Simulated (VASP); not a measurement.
# FeI2 (P-3m1) in VASP: single point with PBEsol

Aim: the single point of FeI2 with PBEsol.

Everything below comes from runs of VASP 6.6.1. Logs are shortened: lines on timing, memory, paths and dates and some standing lists are left out, and cuts for length are marked.

## 1. The cell of the first run

The structure is trigonal, space group P-3m1 (No. 164). The conventional cell has a = 4.040 Å, b = 4.040 Å, c = 6.750 Å, α = 90.00°, β = 90.00°, γ = 120.00°. Fe (site symmetry -3m) has 6 I at 2.88 Å within 3.8 Å. I (site symmetry 3m) has 3 Fe at 2.88 Å within 3.8 Å.

## 2. Single point, PBEsol, collinear spin, ferromagnetic start

The input, INCAR:

```
SYSTEM = FeI2
  PREC = Accurate
  ENCUT = 520
  EDIFF = 1E-6
  ISMEAR = -1
  SIGMA = 0.15
  LREAL = .False.
  LASPH = .True.
  NELM = 150
  ALGO = Normal
  ISIF = 2
  LWAVE = .False.
  LCHARG = .True.
  ISPIN = 2
  MAGMOM = 3.5 0 0
  LORBIT = 11
  LMAXMIX = 4
  GGA = PS
  LELF = .True.
  LVHAR = .True.
  NBANDS = 22
```

The input, KPOINTS:

```
regular mesh
0
Gamma
  9 9 5
  0 0 0
```

The input, POSCAR:

```
FeI2
1.0
    4.0400000000      0.0000000000      0.0000000000
   -2.0200000000      3.4987426313      0.0000000000
    0.0000000000      0.0000000000      6.7500000000
Fe I
1 2
Direct
    0.0000000000      0.0000000000      0.0000000000
    0.3333330000      0.6666670000      0.2500000000
    0.6666670000      0.3333330000      0.7500000000
```

Potentials or basis: VASP PAW PBE potentials, release 64 (Fe, I).

Run with:

```
$ cat potpaw_PBE.64/Fe/POTCAR potpaw_PBE.64/I/POTCAR > POTCAR
$ mpirun -np 1 vasp_std > vasp.out
```

OUTCAR:

```text
SYSTEM = FeI2
   PREC = Accurate
   ENCUT = 520
   EDIFF = 1E-6
   ISMEAR = -1
   LREAL = .False.
   LASPH = .True.
   NELM = 150
   ISIF = 2
   ISPIN = 2
   LORBIT = 11
   GGA = PS

 ion  position               nearest neighbor table
   1  0.000  0.000  0.000-   2 2.88   3 2.88   3 2.88   2 2.88   3 2.88   2 2.88
   2  0.333  0.667  0.250-   1 2.88   1 2.88   1 2.88
   3  0.667  0.333  0.750-   1 2.88   1 2.88   1 2.88

  LATTYP: Found a hexagonal cell.
 ALAT       =     4.0400000000
 C/A-ratio  =     1.6707920792

  Lattice vectors:

 A1 = (   4.0400000000,   0.0000000000,   0.0000000000)
 A2 = (  -2.0200000000,   3.4987426313,   0.0000000000)
 A3 = (   0.0000000000,   0.0000000000,   6.7500000000)

Analysis of symmetry for initial positions (statically):
=====================================================================
 Subroutine PRICEL returns:
 Original cell was already a primitive cell.

 Routine SETGRP: Setting up the symmetry group for a
 hexagonal supercell.

 Subroutine GETGRP returns: Found 12 space group operations
 (whereof 12 operations were pure point group operations)
 out of a pool of 24 trial point group operations.

The static configuration has the point symmetry D_3d.

Analysis of symmetry for dynamics (positions and initial velocities):
=====================================================================
 Subroutine PRICEL returns:
 Original cell was already a primitive cell.

 Routine SETGRP: Setting up the symmetry group for a
 hexagonal supercell.

 Subroutine GETGRP returns: Found 12 space group operations
 (whereof 12 operations were pure point group operations)
 out of a pool of 24 trial point group operations.

The dynamic configuration has the point symmetry D_3d.

Analysis of structural, dynamic, and magnetic symmetry:
=====================================================================
 Subroutine PRICEL returns:
 Original cell was already a primitive cell.

 Routine SETGRP: Setting up the symmetry group for a
 hexagonal supercell.

 Subroutine GETGRP returns: Found 12 space group operations
 (whereof 12 operations were pure point group operations)
 out of a pool of 24 trial point group operations.

The overall configuration has the point symmetry D_3d.

 Subroutine INISYM returns: Found 12 space group operations
 (whereof 12 operations are pure point group operations),
 and found     1 'primitive' translations

----------------------------------------------------------------------------------------

                                     Primitive cell

  volume of cell :      95.4107

  direct lattice vectors                    reciprocal lattice vectors
     4.040000000  0.000000000  0.000000000     0.247524752  0.142908482  0.000000000
    -2.020000000  3.498742631  0.000000000     0.000000000  0.285816965  0.000000000
     0.000000000  0.000000000  6.750000000     0.000000000  0.000000000  0.148148148

  length of vectors
     4.040000000  4.040000000  6.750000000     0.285816965  0.285816965  0.148148148

  position of ions in fractional coordinates (direct lattice)
     0.000000000  0.000000000  0.000000000
     0.333333000  0.666667000  0.250000000
     0.666667000  0.333333000  0.750000000

  ion indices of the primitive-cell ions
   primitive index   ion index
                 1           1
                 2           2
                 3           3

----------------------------------------------------------------------------------------

 KPOINTS: regular mesh

Automatic generation of k-mesh.
 Grid dimensions read from file:
 generate k-points for:    9    9    5

 Generating k-lattice:

  Cartesian coordinates                     Fractional coordinates (reciprocal lattice)
     0.027502750  0.015878720  0.000000000     0.111111111 -0.000000000  0.000000000
     0.000000000  0.031757441  0.000000000     0.000000000  0.111111111  0.000000000
     0.000000000  0.000000000  0.029629630     0.000000000  0.000000000  0.200000000

  Length of vectors
     0.031757441  0.031757441  0.029629630

  Shift w.r.t. Gamma in fractional coordinates (k-lattice)
     0.000000000  0.000000000  0.000000000

 Subroutine IBZKPT returns following result:
 ===========================================

 Found     50 irreducible k-points:

 Following reciprocal coordinates:
            Coordinates               Weight
  0.000000  0.000000  0.000000      1.000000
  0.111111  0.000000  0.000000      6.000000
  0.222222  0.000000  0.000000      6.000000
  0.333333  0.000000  0.000000      6.000000
  0.444444  0.000000  0.000000      6.000000
  0.111111  0.111111  0.000000      6.000000
[... 16 lines left out ...]
  0.222222  0.111111  0.200000     12.000000
 -0.111111  0.333333  0.200000     12.000000
 [... further k-points ...]
   k-points           NKPTS =     50   k-points in BZ     NKDIM =     50   number of bands    NBANDS=     22
   number of dos      NEDOS =    301   number of ions     NIONS =      3
   total plane-waves  NPLWV =  45000
   dimension x,y,z NGX =    30 NGY =   30 NGZ =   50
   dimension x,y,z NGXF=    60 NGYF=   60 NGZF=  100
   ions per type =               1   2
   NGX,Y,Z   is equivalent  to a cutoff of  12.34, 12.34, 12.31 a.u.
   NGXF,Y,Z  is equivalent  to a cutoff of  24.69, 24.69, 24.63 a.u.
 SYSTEM =  FeI2
   PREC   = accura    normal or accurate (medium, high low for compatibility)
   ISTART =      0    job   : 0-new  1-cont  2-samecut
   ICHARG =      2    charge: 1-file 2-atom 10-const
   ISPIN  =      2    spin polarized calculation?
   LNONCOLLINEAR =      F non collinear calculations
   LSORBIT =      F    spin-orbit coupling
   LASPH  =      T    aspherical Exc in radial PAW
   ENCUT  =  520.0 eV  38.22 Ry    6.18 a.u.   7.51  7.51 12.55*2*pi/ulx,y,z
   NELM   =    150;   NELMIN=  2; NELMDL= -5     # of ELM steps
   EDIFF  = 0.1E-05   stopping-criterion for ELM
   LREAL  =      F    real-space projection
   EDIFFG = 0.1E-04   stopping-criterion for IOM
   NSW    =      0    number of steps for IOM
   IBRION =     -1    ionic relax: 0-MD 1-quasi-New 2-CG
   NFREE  =      0    steps in history (QN), initial steepest desc. (CG)
   ISIF   =      2    stress and relaxation
   ISYM   =      2    0-nonsym 1-usesym 2-fastsym
   POTIM  = 0.5000    time-step for ionic-motion
   TEBEG  =    0.0;   TEEND  =   0.0 temperature during run
   PSTRESS=    0.0 pullay stress
   NELECT =      22.0000    total number of electrons
   NUPDOWN=      -1.0000    fix difference up-down
   EMIN   =  10.00;   EMAX   =-10.00  energy-range for DOS
   EFERMI =   0.00;   METHOD = LEGACY
   ISMEAR =    -1;   SIGMA  =   0.15  broadening in eV -4-tet -1-fermi 0-gaus
   EFERMI_NEDOS =   21; number of points for ismear=-14 and -15
   IALGO  =     38    algorithm
   IMIX   =      4    mixing-type and parameters
     AMIX     =   0.40;   BMIX     =  1.00
     AMIX_MAG =   1.60;   BMIX_MAG =  1.00
  volume/ion in A,a.u.               =      31.80       214.62
  Fermi-wavevector in a.u.,A,eV,Ry     =   1.003884  1.897065 13.711710  1.007782
  Thomas-Fermi vector in A             =   2.136464
   LORBIT       =     11    0 simple, 1 ext, 2 COOP (PROOUT), +10 PAW based schemes
   GGA     = PS    functional components
   LHFCALC =     F    Hartree Fock is set to
   AEXX    =    0.0000 exact exchange contribution
   IVDW    =     0    specifies the selected vdW correction
   LEPSILON=     F    determine dielectric tensor
   LRPA    =     F    only Hartree local field effects (RPA)
 spin polarized calculation
  energy-cutoff  :      520.00
  volume of cell :       95.41
 maximum number of plane-waves:      2597
 NGX is ok and might be reduce to    30
   NGX = 15   NGY = 15   NGZ = 25

 number of electron      22.0000002 magnetization       3.9778956

 Free energy of the ion-electron system (eV)
  ---------------------------------------------------
  ext. energy  EPLUGINS =         0.00000000
  ---------------------------------------------------
  free energy    TOTEN  =       -12.56511429 eV

  energy without entropy =      -12.32607518  energy(sigma->0) =      -12.44559474

 E-fermi :   3.9143     XC(G=0):  -9.0247

 val. band max:        3.8626078489   @ k =   0.1111   0.1111   0.4000
 cond. band min:       3.9166958062   @ k =   0.1111   0.0000   0.4000
 fundamental gap:      0.0540879573
 Fermi energy:         3.9142563690

 spin component 1

 k-point     1 :       0.0000    0.0000    0.0000
  band No.  band energies     occupation
      1      -9.6657      1.00000
      2      -8.8652      1.00000
      3      -1.4213      1.00000
      4       0.0071      1.00000
      5       0.0071      1.00000
      6       0.8784      1.00000
[... 14 lines left out ...]
     21      12.8370      0.00000
     22      13.3623      0.00000
[... 552 lines left out ...]
  band No.  band energies     occupation
      1      -9.1621      1.00000
      2      -8.7203      1.00000
      3      -0.8109      1.00000
      4      -0.3222      1.00000
      5      -0.0219      1.00000
      6       0.1720      1.00000
[... 14 lines left out ...]
     21      12.2416      0.00000
     22      13.8728      0.00000

 [... further k-points ...]

 spin component 2

 k-point     1 :       0.0000    0.0000    0.0000
  band No.  band energies     occupation
      1      -9.4957      1.00000
      2      -8.7089      1.00000
      3      -1.0703      1.00000
      4       1.7451      1.00000
      5       1.7451      1.00000
      6       2.8770      0.99901
[... 14 lines left out ...]
     21      13.3395      0.00000
     22      13.7605      0.00000
[... 552 lines left out ...]
  band No.  band energies     occupation
      1      -8.9967      1.00000
      2      -8.5564      1.00000
      3      -0.4487      1.00000
      4       0.4357      1.00000
      5       0.6772      1.00000
      6       1.4162      1.00000
[... 14 lines left out ...]
     21      12.5599      0.00000
     22      14.1542      0.00000

 [... further k-points ...]
[... 5 lines left out ...]
  --------------------------------------------------------------------------------------
  -------------------------------------------------------------------------------------
  Total       -2.0595579     -2.0595579     -2.2311061      0.0000000      0.0000000      0.0000000
  in kB      -34.5849747    -34.5849747    -37.4656851      0.0000000      0.0000000      0.0000000
  external PRESSURE =     -35.5452115 kB  Pullay stress =       0.0000000 kB

 VOLUME and BASIS-vectors are now :
 -----------------------------------------------------------------------------
  energy-cutoff  :      520.00
  volume of cell :       95.41
      direct lattice vectors                 reciprocal lattice vectors
     4.040000000  0.000000000  0.000000000     0.247524752  0.142908482  0.000000000
    -2.020000000  3.498742631  0.000000000     0.000000000  0.285816965  0.000000000
     0.000000000  0.000000000  6.750000000     0.000000000  0.000000000  0.148148148

 POSITION                                       TOTAL-FORCE (eV/Angst)
 -----------------------------------------------------------------------------------
      0.00000      0.00000      0.00000        -0.000000      0.000000      0.000000
     -0.00000      2.33250      1.68750        -0.000000     -0.000000     -0.740318
      2.02000      1.16625      5.06250         0.000000      0.000000      0.740318
 -----------------------------------------------------------------------------------
    total drift:                                0.000000     -0.000000      0.000000

  FREE ENERGIE OF THE ION-ELECTRON SYSTEM (eV)
  ---------------------------------------------------
  free  energy   TOTEN  =       -12.5651142868 eV

  energy  without entropy=      -12.3260751832  energy(sigma->0) =      -12.44559474

 total charge

# of ion       s       p       d       tot
------------------------------------------
    1        0.280   0.249   6.043   6.573
    2        1.512   2.733   0.023   4.268
    3        1.512   2.733   0.023   4.268
--------------------------------------------------
tot          3.304   5.715   6.089  15.108

 magnetization (x)

# of ion       s       p       d       tot
------------------------------------------
    1        0.026   0.019   3.359   3.404
    2        0.010   0.144   0.001   0.155
    3        0.010   0.144   0.001   0.155
--------------------------------------------------
tot          0.045   0.307   3.362   3.713
```

Run time: 2.8 min. Hardware: 1 thread of Intel Xeon Platinum 8375C at 2.90GHz (Ice Lake), shared host; peak memory 0.34 GiB.

Results:

| Property | Result |
| --- | --- |
| Free energy | -12.5651 eV |
| Pressure | -3.6 GPa |
| Largest force | 0.740 eV/Å |
| Band gap on the k mesh | zero (filled and empty bands overlap) |
| Net moment | 3.98 μB per cell |
| Site moments | Fe +3.40; I +0.15 μB |
| Valence electrons inside the program's atomic spheres | Fe 6.57; I 4.27 |

Forces in eV/Å, atoms in the order of the input:
```
Fe   0.000  0.000  0.000
I    0.000  0.000 -0.740
I    0.000  0.000  0.740
```

Caveat: the cell stands under tension; the PAW data sets were made with another functional, which shifts forces and pressure a little; spin-orbit coupling is left out, which moves the levels of the heavy elements; this functional lacks dispersion, which binds the layers, so the pressure and a relaxed spacing across them are unreliable; semilocal functionals often make such compounds metallic where correlation or magnetic order opens a gap, which also shifts bond lengths.
